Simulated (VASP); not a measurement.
# NbAl3 (I4/mmm) in VASP: a series of runs

Aim: see how the results for NbAl3 move with the level of theory and the settings. Levels: PW91, PBE+D2. Tasks: band structure, density of states.

Everything below comes from runs of VASP 6.6.1. Logs are shortened: lines on timing, memory, paths and dates and some standing lists are left out, and cuts for length are marked.

### 1 Starting point

Symmetry: I4/mmm, No. 139, tetragonal system. Conventional cell: a = 3.834 Å, b = 3.834 Å, c = 8.585 Å, α = 90.00°, β = 90.00°, γ = 90.00°. Around Nb (site symmetry 4/mmm) lie 12 Al at 2.71 to 2.88 Å. Al (site symmetry -4m2) has 8 Al at 2.71 to 2.88 Å and 4 Nb at 2.88 Å as nearest neighbours. Al (site symmetry 4/mmm) has 4 Nb at 2.71 Å and 8 Al at 2.88 Å as nearest neighbours.

The cell comes from a database or a generator and needn't be the stable form of this composition.

### 2 Band structure, PW91 (cell strained at random at fixed volume)

Input file POSCAR:

```
NbAl3
1.0
   -1.8507050000      1.9698840000      4.3601810000
    1.8527640000     -1.8647570000      4.3141520000
    1.8969240000      1.9109760000     -4.3132320000
Nb Al
1 3
Direct
    0.0000000000      0.0000000000      0.0000000000
    0.2500000000      0.7500000000      0.5000000000
    0.7500000000      0.2500000000      0.5000000000
    0.5000000000      0.5000000000      0.0000000000
```

Input file INCAR.step1:

```
  ALGO = Fast
  EDIFF = 1E-6
  ENCUT = 450
  GGA = 91
  ISIF = 2
  ISMEAR = 1
  LASPH = True
  LCHARG = True
  LMAXMIX = 4
  LREAL = False
  LWAVE = False
  NBANDS = 19
  NELM = 100
  PREC = Medium
  SIGMA = 0.1
```

Input file KPOINTS.step1:

```
k-points
0
Gamma
  10 10 10
```

Input file INCAR.step2:

```
  ALGO = Fast
  EDIFF = 1E-6
  ENCUT = 450
  GGA = 91
  ICHARG = 11
  ISIF = 2
  ISMEAR = 0
  LASPH = True
  LCHARG = False
  LMAXMIX = 4
  LREAL = False
  LWAVE = False
  NBANDS = 19
  NELM = 100
  PREC = Medium
  SIGMA = 0.05
```

Input file KPOINTS.step2:

```
path XGY,LGZ,NGM,RG
15
line-mode
reciprocal
-0.5000000000  0.0000000000  0.5000000000  X
 0.0000000000  0.0000000000  0.0000000000  G

 0.0000000000  0.0000000000  0.0000000000  G
 0.5000000000  0.0000000000  0.0000000000  Y

 0.0000000000  0.0000000000  0.5000000000  L
 0.0000000000  0.0000000000  0.0000000000  G

 0.0000000000  0.0000000000  0.0000000000  G
 0.0000000000  0.5000000000 -0.5000000000  Z

-0.5000000000  0.5000000000  0.0000000000  N
 0.0000000000  0.0000000000  0.0000000000  G

 0.0000000000  0.0000000000  0.0000000000  G
 0.5000000000  0.5000000000 -0.5000000000  M

 0.0000000000  0.5000000000  0.0000000000  R
 0.0000000000  0.0000000000  0.0000000000  G
```

Potentials or basis: VASP PAW PBE potentials, release 64 (Nb_sv, Al).

Launch:

```bash
cat potpaw_PBE.64/Nb_sv/POTCAR potpaw_PBE.64/Al/POTCAR > POTCAR
cp INCAR.step1 INCAR
cp KPOINTS.step1 KPOINTS
mpirun -np 1 vasp_std > vasp.out
cp INCAR.step2 INCAR
cp KPOINTS.step2 KPOINTS
mpirun -np 1 vasp_std > vasp.out
```

OUTCAR:

```text
EDIFF = 1E-6
   ENCUT = 450
   GGA = 91
   ICHARG = 11
   ISIF = 2
   ISMEAR = 0
   LASPH = True
   LREAL = False
   NELM = 100
   PREC = Medium

 ion  position               nearest neighbor table
   1  0.000  0.000  0.000-   4 2.67   4 2.67   4 2.73   4 2.73   2 2.87   3 2.87   2 2.87   3 2.87
                             2 2.88   3 2.88   2 2.95   3 2.95
   2  0.250  0.750  0.500-   3 2.67   3 2.67   3 2.73   3 2.73   4 2.87   1 2.87   4 2.87   1 2.87
                             1 2.88   4 2.88   4 2.95   1 2.95
   3  0.750  0.250  0.500-   2 2.67   2 2.67   2 2.73   2 2.73   1 2.87   4 2.87   1 2.87   4 2.87
                             1 2.88   4 2.88   1 2.95   4 2.95
   4  0.500  0.500  0.000-   1 2.67   1 2.67   1 2.73   1 2.73   3 2.87   2 2.87   3 2.87   2 2.87
                             2 2.88   3 2.88   3 2.95   2 2.95

  LATTYP: Found a triclinic cell.
 ALAT       =     7.3016707153
 B/A-ratio  =     0.5135773850
 C/A-ratio  =     1.1880801796
 COS(alpha) =     0.0006320101
 COS(beta)  =     0.5880910143
 COS(gamma) =     0.7643005793

  Lattice vectors:

 A1 = (   5.6024520000,  -1.8185380000,   4.3150720000)
 A2 = (   3.7496880000,   0.0462190000,   0.0009200000)
 A3 = (   0.0020590000,   0.1051270000,   8.6743330000)

Analysis of symmetry for initial positions (statically):
=====================================================================
 Subroutine PRICEL returns:
 Original cell was already a primitive cell.

 Routine SETGRP: Setting up the symmetry group for a
 triclinic supercell.

 Subroutine GETGRP returns: Found  2 space group operations
 (whereof  2 operations were pure point group operations)
 out of a pool of  2 trial point group operations.

The static configuration has the point symmetry S_2 .

Analysis of symmetry for dynamics (positions and initial velocities):
=====================================================================
 Subroutine PRICEL returns:
 Original cell was already a primitive cell.

 Routine SETGRP: Setting up the symmetry group for a
 triclinic supercell.

 Subroutine GETGRP returns: Found  2 space group operations
 (whereof  2 operations were pure point group operations)
 out of a pool of  2 trial point group operations.

The dynamic configuration has the point symmetry S_2 .

 Subroutine INISYM returns: Found  2 space group operations
 (whereof  2 operations are pure point group operations),
 and found     1 'primitive' translations

----------------------------------------------------------------------------------------

                                     Primitive cell

  volume of cell :      63.0960

  direct lattice vectors                    reciprocal lattice vectors
    -1.850705000  1.969884000  4.360181000    -0.003187387  0.256355741  0.112176539
     1.852764000 -1.864757000  4.314152000     0.266716915 -0.004571003  0.115274727
     1.896924000  1.910976000 -4.313232000     0.263551723  0.254574164 -0.003147824

  length of vectors
     5.129983462  5.051926423  5.084694703     0.279842815  0.290597779  0.366438841

  position of ions in fractional coordinates (direct lattice)
     0.000000000  0.000000000  0.000000000
     0.250000000  0.750000000  0.500000000
     0.750000000  0.250000000  0.500000000
     0.500000000  0.500000000  0.000000000

  ion indices of the primitive-cell ions
   primitive index   ion index
                 1           1
                 2           2
                 3           3
                 4           4

----------------------------------------------------------------------------------------

 KPOINTS: path XGY,LGZ,NGM,RG

Interpolating k-points between supplied coordinates.

 Line segments in fractional coordinates (reciprocal lattice):
   -0.500000  0.000000  0.500000  ...  0.000000  0.000000  0.000000
    0.000000  0.000000  0.000000  ...  0.500000  0.000000  0.000000
    0.000000  0.000000  0.500000  ...  0.000000  0.000000  0.000000
    0.000000  0.000000  0.000000  ...  0.000000  0.500000 -0.500000
   -0.500000  0.500000  0.000000  ...  0.000000  0.000000  0.000000
    0.000000  0.000000  0.000000  ...  0.500000  0.500000 -0.500000
    0.000000  0.500000  0.000000  ...  0.000000  0.000000  0.000000

 Generated    15 points on each line segment, for a total of    105 k-points:

 Following reciprocal coordinates:
            Coordinates               Weight
 -0.500000  0.000000  0.500000      0.009524
 -0.464286  0.000000  0.464286      0.009524
 -0.428571  0.000000  0.428571      0.009524
 -0.392857  0.000000  0.392857      0.009524
 -0.357143  0.000000  0.357143      0.009524
 -0.321429  0.000000  0.321429      0.009524
[... 16 lines left out ...]
  0.250000  0.000000  0.000000      0.009524
  0.285714  0.000000  0.000000      0.009524
 [... further k-points ...]
   k-points           NKPTS =    105   k-points in BZ     NKDIM =    105   number of bands    NBANDS=     19
   number of dos      NEDOS =    301   number of ions     NIONS =      4
   total plane-waves  NPLWV =  21952
   dimension x,y,z NGX =    28 NGY =   28 NGZ =   28
   dimension x,y,z NGXF=    36 NGYF=   36 NGZF=   36
   ions per type =               1   3
   NGX,Y,Z   is equivalent  to a cutoff of   9.07,  9.21,  9.15 a.u.
   NGXF,Y,Z  is equivalent  to a cutoff of  11.67, 11.85, 11.77 a.u.
 SYSTEM =  unknown system
   PREC   = medium    normal or accurate (medium, high low for compatibility)
   ISTART =      0    job   : 0-new  1-cont  2-samecut
   ICHARG =     11    charge: 1-file 2-atom 10-const
   ISPIN  =      1    spin polarized calculation?
   LNONCOLLINEAR =      F non collinear calculations
   LSORBIT =      F    spin-orbit coupling
   LASPH  =      T    aspherical Exc in radial PAW
   ENCUT  =  450.0 eV  33.07 Ry    5.75 a.u.   8.87  8.74  8.79*2*pi/ulx,y,z
   NELM   =    100;   NELMIN=  2; NELMDL=  0     # of ELM steps
   EDIFF  = 0.1E-05   stopping-criterion for ELM
   LREAL  =      F    real-space projection
   EDIFFG = 0.1E-04   stopping-criterion for IOM
   NSW    =      0    number of steps for IOM
   IBRION =     -1    ionic relax: 0-MD 1-quasi-New 2-CG
   NFREE  =      0    steps in history (QN), initial steepest desc. (CG)
   ISIF   =      2    stress and relaxation
   ISYM   =      2    0-nonsym 1-usesym 2-fastsym
   POTIM  = 0.5000    time-step for ionic-motion
   TEBEG  =    0.0;   TEEND  =   0.0 temperature during run
   PSTRESS=    0.0 pullay stress
   NELECT =      22.0000    total number of electrons
   NUPDOWN=      -1.0000    fix difference up-down
   EMIN   =  10.00;   EMAX   =-10.00  energy-range for DOS
   EFERMI =   0.00;   METHOD = LEGACY
   ISMEAR =     0;   SIGMA  =   0.05  broadening in eV -4-tet -1-fermi 0-gaus
   EFERMI_NEDOS =   21; number of points for ismear=-14 and -15
   IALGO  =     68    algorithm
   IMIX   =      4    mixing-type and parameters
     AMIX     =   0.40;   BMIX     =  1.00
     AMIX_MAG =   1.60;   BMIX_MAG =  1.00
  volume/ion in A,a.u.               =      15.77       106.45
  Fermi-wavevector in a.u.,A,eV,Ry     =   1.152255  2.177446 18.064330  1.327691
  Thomas-Fermi vector in A             =   2.288907
   LORBIT       =      0    0 simple, 1 ext, 2 COOP (PROOUT), +10 PAW based schemes
   GGA     = 91    functional components
   LHFCALC =     F    Hartree Fock is set to
   AEXX    =    0.0000 exact exchange contribution
   IVDW    =     0    specifies the selected vdW correction
   LEPSILON=     F    determine dielectric tensor
   LRPA    =     F    only Hartree local field effects (RPA)
 non-spin polarized calculation
 RMM-DIIS sequential band-by-band and
 Gauss-broadening in eV      SIGMA  =   0.05
  energy-cutoff  :      450.00
  volume of cell :       63.10
 maximum number of plane-waves:      1394

 number of electron      21.9999990 magnetization

 Free energy of the ion-electron system (eV)
  ---------------------------------------------------
  ext. energy  EPLUGINS =         0.00000000
  ---------------------------------------------------
  free energy    TOTEN  =       -20.99508306 eV

  energy without entropy =      -20.99304246  energy(sigma->0) =      -20.99406276

 E-fermi :   9.6966     XC(G=0): -11.0993

 val. band max:        9.6950820682   @ k =   0.2857   0.2857  -0.2857
 cond. band min:       9.7110658962   @ k =   0.3214   0.3214  -0.3214
 fundamental gap:      0.0159838280
 Fermi energy:         9.6966049350

 k-point     1 :      -0.5000    0.0000    0.5000
  band No.  band energies     occupation
      1     -44.8241      2.00000
      2     -21.1693      2.00000
      3     -21.1325      2.00000
      4     -20.9597      2.00000
      5       2.1965      2.00000
      6       2.1985      2.00000
[... 11 lines left out ...]
     18      15.1395      0.00000
     19      16.3400      0.00000

 k-point     2 :      -0.4643    0.0000    0.4643
  band No.  band energies     occupation
      1     -44.8242      2.00000
      2     -21.1683      2.00000
      3     -21.1325      2.00000
      4     -20.9598      2.00000
      5       1.8185      2.00000
      6       2.5870      2.00000
[... 11 lines left out ...]
     18      15.2086      0.00000
     19      16.2468      0.00000

 k-point     3 :      -0.4286    0.0000    0.4286
  band No.  band energies     occupation
      1     -44.8243      2.00000
      2     -21.1653      2.00000
      3     -21.1326      2.00000
      4     -20.9599      2.00000
      5       1.4543      2.00000
      6       2.9815      2.00000
[... 11 lines left out ...]
     18      15.4039      0.00000
     19      16.0650      0.00000

 k-point     4 :      -0.3929    0.0000    0.3929
  band No.  band energies     occupation
      1     -44.8245      2.00000
      2     -21.1605      2.00000
      3     -21.1327      2.00000
      4     -20.9602      2.00000
      5       1.1083      2.00000
      6       3.3744      2.00000
[... 407 lines left out ...]
     18      15.1104      0.00000
     19      16.1191      0.00000

 k-point    23 :       0.2500    0.0000    0.0000
  band No.  band energies     occupation
      1     -44.8269      2.00000
      2     -21.1719      2.00000
      3     -21.0802      2.00000
      4     -20.9634      2.00000
      5      -0.0971      2.00000
      6       4.5212      2.00000
[... 11 lines left out ...]
     18      15.1206      0.00000
     19      15.8467      0.00000

 k-point    24 :       0.2857    0.0000    0.0000
  band No.  band energies     occupation
      1     -44.8266      2.00000
      2     -21.1788      2.00000
      3     -21.0798      2.00000
      4     -20.9631      2.00000
      5       0.1327      2.00000
      6       4.2026      2.00000
[... 11 lines left out ...]
     18      15.1515      0.00000
     19      15.6386      0.00000

 [... further k-points ...]

------------------------ aborting loop because EDIFF is reached ----------------------------------------

  FORCE on cell =-STRESS in cart. coord.  units (eV):
  Direction    XX          YY          ZZ          XY          YZ          ZX
  --------------------------------------------------------------------------------------
  -------------------------------------------------------------------------------------
  Total        3.6768305      2.0998086     13.5645493     -1.2734643     -1.1988010     -0.0217856
  in kB       93.3646393     53.3198026    344.4404805    -32.3366925    -30.4407897     -0.5531959
  external PRESSURE =     163.7083075 kB  Pullay stress =       0.0000000 kB

 VOLUME and BASIS-vectors are now :
 -----------------------------------------------------------------------------
  energy-cutoff  :      450.00
  volume of cell :       63.10
      direct lattice vectors                 reciprocal lattice vectors
    -1.850705000  1.969884000  4.360181000    -0.003187387  0.256355741  0.112176539
     1.852764000 -1.864757000  4.314152000     0.266716915 -0.004571003  0.115274727
     1.896924000  1.910976000 -4.313232000     0.263551723  0.254574164 -0.003147824

 POSITION                                       TOTAL-FORCE (eV/Angst)
 -----------------------------------------------------------------------------------
      0.00000      0.00000      0.00000         0.000000      0.000000     -0.000000
      1.87536      0.04939      2.16904        -0.000652     -0.019093     -0.069743
      0.02362      1.96671      2.19206         0.000652      0.019093      0.069743
      0.00103      0.05256      4.33717         0.000000      0.000000      0.000000
 -----------------------------------------------------------------------------------
    total drift:                               -0.000000      0.000000      0.000000

  FREE ENERGIE OF THE ION-ELECTRON SYSTEM (eV)
  ---------------------------------------------------
  free  energy   TOTEN  =       -20.9950830571 eV

  energy  without entropy=      -20.9930424617  energy(sigma->0) =      -20.99406276
```

Wall time 13 min (1 thread of Intel Xeon Platinum 8175M at 2.50GHz (Skylake/Cascade Lake), shared host); peak memory 0.49 GiB.

These settings aren't checked as converged: the numbers below hold their error.

Results:

```yaml
Band_gap_along_the_path: none (metal or under the smearing width)
```

Caveat: the log is that of the step along the path at fixed density, whose energy, stress, charges and moments have no meaning; the PAW data sets were made with another functional, which shifts forces and pressure a little.

### 3 Density of states, PBE+D2

Input file run.py:

```python
from ase.calculators.vasp import Vasp
from ase.dft.dos import DOS
from ase.io import read

atoms = read('POSCAR')
calc = Vasp(
    directory='calc',
    xc='pbe',
    pp='PBE',
    setups='recommended',
    prec='Accurate',
    encut=520,
    ediff=1e-06,
    ismear=1,
    sigma=0.2,
    lreal=False,
    lasph=True,
    nelm=80,
    algo='Fast',
    isif=2,
    lwave=False,
    lcharg=False,
    lmaxmix=4,
    ivdw=1,
    lorbit=11,
    addgrid=True,
    kpts=[10, 10, 10],
    gamma=True,
    nbands=19,
)
atoms.calc = calc

print('energy (eV):', atoms.get_potential_energy())
print('free energy (eV):', atoms.get_potential_energy(force_consistent=True))
print('forces (eV/A):')
print(atoms.get_forces())
print('stress (eV/A^3, Voigt):', atoms.get_stress())
print('Fermi level (eV):', calc.get_fermi_level())
dos = DOS(calc, width=0.05, window=(-10, 10), npts=201)
print('E - E_F (eV), DOS (1/eV)')
for e, g in zip(dos.get_energies(), dos.get_dos()):
    print(f'{e:8.3f} {g:10.4f}')
```

Input file POSCAR:

```
NbAl3
1.0
   -1.9169829227      1.9169829227      4.2924503537
    1.9169829227     -1.9169829227      4.2924503537
    1.9169829227      1.9169829227     -4.2924503537
Nb Al
1 3
Direct
    0.0000000000      0.0000000000      0.0000000000
    0.2500000000      0.7500000000      0.5000000000
    0.7500000000      0.2500000000      0.5000000000
    0.5000000000      0.5000000000      0.0000000000
```

Potentials or basis: VASP PAW PBE potentials, release 64 (Nb_sv, Al).

Launch:

```bash
python run.py
```

Wall time 5 min (1 thread of Intel Xeon Platinum 8175M at 2.50GHz (Skylake/Cascade Lake), shared host); peak memory 0.47 GiB.

Results (log left out):

```
Free energy                                           : -24.5157 eV
Pressure                                              : -0.8 GPa
Band gap on the k mesh                                : none (metal or under the smearing width)
Valence electrons inside the program's atomic spheres : Nb 10.77; Al 0.81, 0.82
Dispersion energy per atom                            : -0.343 eV
```

Stress tensor (GPa, compression positive):
```
-1.62  0.00  0.00
 0.00 -1.62  0.00
 0.00  0.00  0.75
```

Levels at points of the mesh, in eV from the Fermi level:
```tsv
k point	band 7	band 8	band 9	band 10	band 11	band 12	band 13	band 14	band 15	band 16
(0.00, 0.00, 0.00)	-2.81	-2.66	-2.08	-2.08	0.06	1.63	1.63	1.89	2.26	4.47
(0.50, 0.00, 0.00)	-4.36	-3.04	-2.12	-1.24	-0.33	1.57	1.84	2.80	2.88	4.01
(0.50, 0.50, 0.00)	-5.15	-3.99	-2.83	-2.66	-2.04	1.61	1.77	2.67	2.93	3.11
(0.50, 0.50, 0.50)	-3.19	-1.09	-1.09	-0.99	-0.09	-0.09	0.23	3.07	5.37	5.38
```

States per cell in windows of 1 eV (zero at the Fermi level; states under -8 eV left out):
```tsv
from (eV)	total	Nb1_d	Al4_p	Al2_p	Al3_p	Al4_s	Al2_s
-8.0	0.95	0.02	0.01	0.02	0.02	0.07	0.07
-7.0	0.99	0.05	0.01	0.02	0.02	0.09	0.05
-6.0	0.86	0.06	0.02	0.02	0.02	0.04	0.05
-5.0	1.61	0.16	0.06	0.03	0.03	0.06	0.08
-4.0	1.40	0.20	0.06	0.05	0.05	0.03	0.04
-3.0	2.04	0.39	0.08	0.08	0.08	0.04	0.03
-2.0	3.77	1.11	0.10	0.15	0.15	0.04	0.01
-1.0	1.31	0.60	0.02	0.03	0.03	0.01	0.00
0.0	0.65	0.28	0.02	0.01	0.01	0.00	0.00
1.0	3.45	1.49	0.11	0.06	0.06	0.01	0.03
2.0	1.67	0.40	0.07	0.03	0.03	0.03	0.04
3.0	2.06	0.62	0.05	0.04	0.04	0.05	0.08
4.0	3.09	0.82	0.10	0.10	0.10	0.07	0.08
5.0	1.50	0.27	0.04	0.08	0.08	0.04	0.02
6.0	1.98	0.33	0.08	0.09	0.09	0.06	0.04
7.0	1.49	0.23	0.06	0.08	0.08	0.04	0.02
```

Caveat: atom-pairwise D2, TS and ULG terms overbind metals; pairwise dispersion overbinds metals, which lowers pressure and volume.

### 4 For comparison

An earlier run on the cell as given: functional PBE; potentials or basis VASP PAW PBE potentials, release 64 (Nb_sv, Al); cutoff 520 eV; k mesh 10 × 10 × 10; occupations fermi-dirac, width 0.05 eV; no spin polarisation.

* Pressure: 1.9 GPa
* Band gap on the k mesh: none (metal or under the smearing width)
